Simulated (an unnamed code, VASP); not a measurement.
# Cross-check of HfO2 between VASP and the unnamed code, part 2 of 2

Aim: how closely do two programs agree when they are given the same cell, functional and k mesh?

VASP 6.6.1 and the unnamed code.

So far. Step 2 (unnamed code: single point, PBE): The run ends at a pressure of -2.46 GPa. Step 6 (unnamed code: single point, LDA): The run ends at a pressure of -16.55 GPa.

## 9. Other set-ups

Further runs change the set-up of one program: the unnamed code's method, potentials or start, or VASP's data sets, cutoff or form of LDA. The table gives the unnamed code less VASP for each quantity, since a change that brings one quantity closer may part another.

```
                                        run  pressure (GPa)  gap on the k mesh (eV)  pressure without the unnamed code's Pulay correction (GPa)
                                   as above             2.4                  -0.020                                               1.3
                       cores kept as stored             2.5                  -0.020                                               1.4
   unnamed's larger PAW set (cutoff 900 eV)             2.6                  -0.027                                               2.5
norm-conserving potentials (cutoff 1143 eV)            -3.0                   0.035
```

Wall times of the further runs, in the table's order: the unnamed code 0.92 s, the unnamed code 3.1 s and the unnamed code 2.3 s, on 2 threads of Intel Xeon Platinum 8375C at 2.90GHz (Ice Lake), shared host.

## 10. VASP: single point, PBE, spin-orbit coupling

With cell and atoms fixed, the geometry can't cause a difference; cores, projectors, grids and the points listed under the comparison can.

INCAR reads:

```
SYSTEM = HfO2
PREC = Accurate
ENCUT = 520
EDIFF = 1E-07
NELM = 100
ISMEAR = 0
SIGMA = 0.05
LREAL = .FALSE.
ALGO = Normal
GGA = PE
LNONCOLLINEAR = .TRUE.
MAGMOM = 0 0 0 0 0 0 0 0 0
NBANDS = 56
GGA_COMPAT = .FALSE.
LASPH = .TRUE.
LSORBIT = .TRUE.
LMAXMIX = 4
LWAVE = .FALSE.
LCHARG = .FALSE.
KPAR = 4
LOPTICS = .TRUE.
NEDOS = 2000
CSHIFT = 0.2
```

POSCAR reads:

```
HfO2
1.0
    0.0000000000      2.5575000000      2.5575000000
    2.5575000000      0.0000000000      2.5575000000
    2.5575000000      2.5575000000      0.0000000000
Hf O
1 2
Direct
    0.0000000000      0.0000000000      0.0000000000
    0.7500000000      0.7500000000      0.7500000000
    0.2500000000      0.2500000000      0.2500000000
```

KPOINTS reads:

```
Automatic mesh
0
Gamma
8 8 8
0 0 0
```

The projector-augmented-wave data sets are Hf_pv and O (PBE family, release 64).

Command:

```bash
$ mpirun -np 4 vasp_ncl
```

Numbers of over 12 decimals in the logs are rounded to 6 here.

Output:

```text
[... set-up lines as in an earlier step ...]
 entering main loop
       N       E                     dE             d eps       ncg     rms          rms(c)
DAV:   1     0.110293698598E+03    0.11029E+03   -0.10796E+04  3248   0.784E+02
DAV:   2    -0.304889495532E+02   -0.14078E+03   -0.13346E+03  3848   0.248E+02
DAV:   3    -0.366814537667E+02   -0.61925E+01   -0.61340E+01  3872   0.425E+01
DAV:   4    -0.367105157180E+02   -0.29062E-01   -0.29059E-01  3576   0.296E+00
[...]
DAV:  14    -0.308572039551E+02   -0.10926E-05   -0.21461E-06  3696   0.108E-02    0.253E-02
DAV:  15    -0.308572043379E+02   -0.38281E-06   -0.63998E-07  3592   0.383E-03    0.232E-03
DAV:  16    -0.308572043588E+02   -0.20919E-07   -0.24517E-08  3080   0.827E-04
   1 F= -.30857204E+02 E0= -.30857204E+02  d E =-.177850E-12  mag=     0.0000     0.0000     0.0000
 optical routines
 imaginary and real dielectric function
 recalculating local potential from charge density
 direction            1
 direction            2
 direction            3
```

Hardware: 4 MPI ranks of Intel Xeon Platinum 8488C (Sapphire Rapids), shared host.

From OUTCAR (step 10):

```text
  Total       -1.2247470     -1.2247470     -1.2247470      0.0000000     -0.0000000     -0.0000000
  in kB      -58.6516230    -58.6516230    -58.6516230      0.0000000     -0.0000000     -0.0000000
  external PRESSURE =     -58.6516230 kB  Pullay stress =       0.0000000 kB

 POSITION                                       TOTAL-FORCE (eV/Angst)
 -----------------------------------------------------------------------------------
      0.00000      0.00000      0.00000         0.000000     -0.000000      0.000000
      3.83625      3.83625      3.83625        -0.000000     -0.000000     -0.000000
      1.27875      1.27875      1.27875         0.000000      0.000000      0.000000
 -----------------------------------------------------------------------------------
    total drift:                                0.000000      0.000000      0.000000

  FREE ENERGIE OF THE ION-ELECTRON SYSTEM (eV)
  ---------------------------------------------------
  free  energy   TOTEN  =       -30.8572043588 eV

  energy  without entropy=      -30.8572043588  energy(sigma->0) =      -30.85720436

[... 1 part as in an earlier step ...]

[... 2 further parts left out ...]
[key lines of the parts left out:]
E-fermi :   4.2777
```

## 11. The unnamed code: single point, PBE, spin-orbit coupling

The same cell, functional, mesh and smearing now go to the unnamed code, which takes its cutoff from its data sets.

input.yaml reads:

```yaml
crystal:
  lattice:
    - [0.0, 2.5575, 2.5575]
    - [2.5575, 0.0, 2.5575]
    - [2.5575, 2.5575, 0.0]
  atoms:
    - { symbol: Hf, position: [0.0, 0.0, 0.0] }
    - { symbol: O, position: [0.75, 0.75, 0.75] }
    - { symbol: O, position: [0.25, 0.25, 0.25] }
hamiltonian:
  xc: pbe
  pseudopotentials: { kind: paw_fr }
magnetization:
  noncollinear: true
  spin_orbit: true
kpoints:
  mp_grid: { grid: [8, 8, 8] }
scf:
  occupations: { method: gaussian, width: 0.05 }
  n_extra_bands: 8
output:
  forces: true
  stress: true
  eigenvalues: true
  write_density: true
  write_potential: true
  elf: true
  volumetric_format: npy
```

Command:

```bash
$ dft run input.yaml --threads 2 --pin off --max-ram 4608MiB --backend cpu --events-out ev --progress --plain --runs-dir out
```

Output:

```text
[...]
non-collinear run that drives no moment, with spin-orbit: no starting moment large enough to seed its density (crystal.atoms[].spin), no starting occupations that ask for one, no magnetisation constraint and no magnetic field, so the semilocal B_xc is pinned to zero
Crystal: 3 atoms, lattice volume = 33.456 Å³
[...]
k-point 1: bands = [... 34 lower, 14.6155, 14.6155, 14.6934, 14.6934, 19.6029, 19.6029, 19.6432, 19.6432, ... 4 higher]
  k-point 2: bands = [... 34 lower, 14.0733, 14.0733, 14.2010, 14.2010, 19.9532, 19.9532, 20.0936, 20.0936, ... 4 higher]
  k-point 28: bands = [... 34 lower, 14.1274, 14.1274, 15.3242, 15.3242, 20.2247, 20.2247, 20.5330, 20.5330, ... 4 higher]
[key lines of the parts left out:]
SCF converged after 8 iterations
Magnetization: |M| = 0.0000 μB,  M = (+0.0000, +0.0000, +0.0000) μB
Free energy (F): -16880.020217 eV
Fermi energy:    17.387110 eV
P = ⅓ Tr σ = -2.6729 GPa (-26.729 kbar)
```

The job ended after 3.7 s (2 threads of Intel Xeon Platinum 8375C at 2.90GHz (Ice Lake), shared host; peak memory 0.54 GiB; 6.9 s of CPU time).

The run ends at a pressure of -2.67 GPa.

## 12. Comparison

What differs besides the data sets and the points named for the pairs above, as far as they apply: spin-orbit coupling enters by fully relativistic files in the unnamed code and inside the spheres in VASP; the data sets hold 38 valence electrons in the unnamed code (fully relativistic PAW (standard-fr) files) and 22 in VASP. Total energies have different zeros and are not compared.

Both answers:

```
                                        quantity  unnamed  VASP  difference
                                  pressure (GPa)   -2.67  -5.87       +3.19
pressure without the unnamed code's Pulay correction (GPa)   -3.54  -5.87       +2.33
                          gap on the k mesh (eV)   3.723  3.712      +0.012
```

A gap on the mesh is an upper bound, since the band edges may lie between its points. The unnamed code's pressure holds a Pulay correction of 0.86 GPa; VASP's holds none.

## 13. What the set-up changes

Further runs change the set-up of one program: the unnamed code's method, potentials or start, or VASP's data sets, cutoff or form of LDA. The table gives the unnamed code less VASP for each quantity, since a change that brings one quantity closer may part another.

```
                                        run  pressure (GPa)  gap on the k mesh (eV)  pressure without the unnamed code's Pulay correction (GPa)
                                   as above             3.2                   0.012                                               2.3
   unnamed's larger PAW set (cutoff 900 eV)             3.2                  0.0052                                               3.2
norm-conserving potentials (cutoff 1143 eV)             1.1                   0.064
```

Wall times of the further runs, in the table's order: the unnamed code 11 s and the unnamed code 5.1 s, on 2 threads of Intel Xeon Platinum 8375C at 2.90GHz (Ice Lake), shared host.

## 14. What came out

```json
{"difference in pressure (single point, PBE)": "3.5 GPa", "difference in pressure (single point, LDA)": "2.4 GPa", "difference in pressure (single point, PBE, spin-orbit coupling)": "3.2 GPa"}
```

In words: The difference in pressure is 3.5 GPa (single point, PBE), beyond the 1 GPa picked in this series as the mark of a large difference. Single point, PBE, the unnamed code's larger PAW set (cutoff 900 eV): the difference in gap on the k mesh goes from -0.0082 to -0.017 eV; the difference in pressure without the unnamed code's Pulay correction goes from 2.7 to 3.5 GPa. Single point, PBE, norm-conserving potentials (cutoff 1240 eV): the difference in gap on the k mesh goes from -0.0082 to -0.012 eV; the difference in pressure without the unnamed code's Pulay correction goes from 2.7 to 3.4 GPa. Single point, LDA, the unnamed code's larger PAW set (cutoff 900 eV): the difference in gap on the k mesh goes from -0.020 to -0.027 eV; the difference in pressure without the unnamed code's Pulay correction goes from 1.3 to 2.5 GPa. Single point, LDA, norm-conserving potentials (cutoff 1143 eV): the difference in pressure goes from 2.4 to -3.0 GPa; the difference in gap on the k mesh goes from -0.020 to 0.035 eV. Single point, PBE, spin-orbit coupling, the unnamed code's larger PAW set (cutoff 900 eV): the difference in gap on the k mesh goes from 0.012 to 0.0052 eV; the difference in pressure without the unnamed code's Pulay correction goes from 2.3 to 3.2 GPa. 1 further run of this series is not shown here. How closely two codes agree says nothing of how well the functional describes the real material.

[Lines on the potential files, build, host, timing and source positions are cut from VASP's logs without a mark.]

[Logs are printed without paths, hosts, clocks, repeated set-up lines and the standing remarks that a program may print on its own settings, such as how far it seeks lower states.]

[Hosts, paths, dates, database ids (printed as entryN), source tags and the programs' standing remarks are cut or masked in the printed files.]
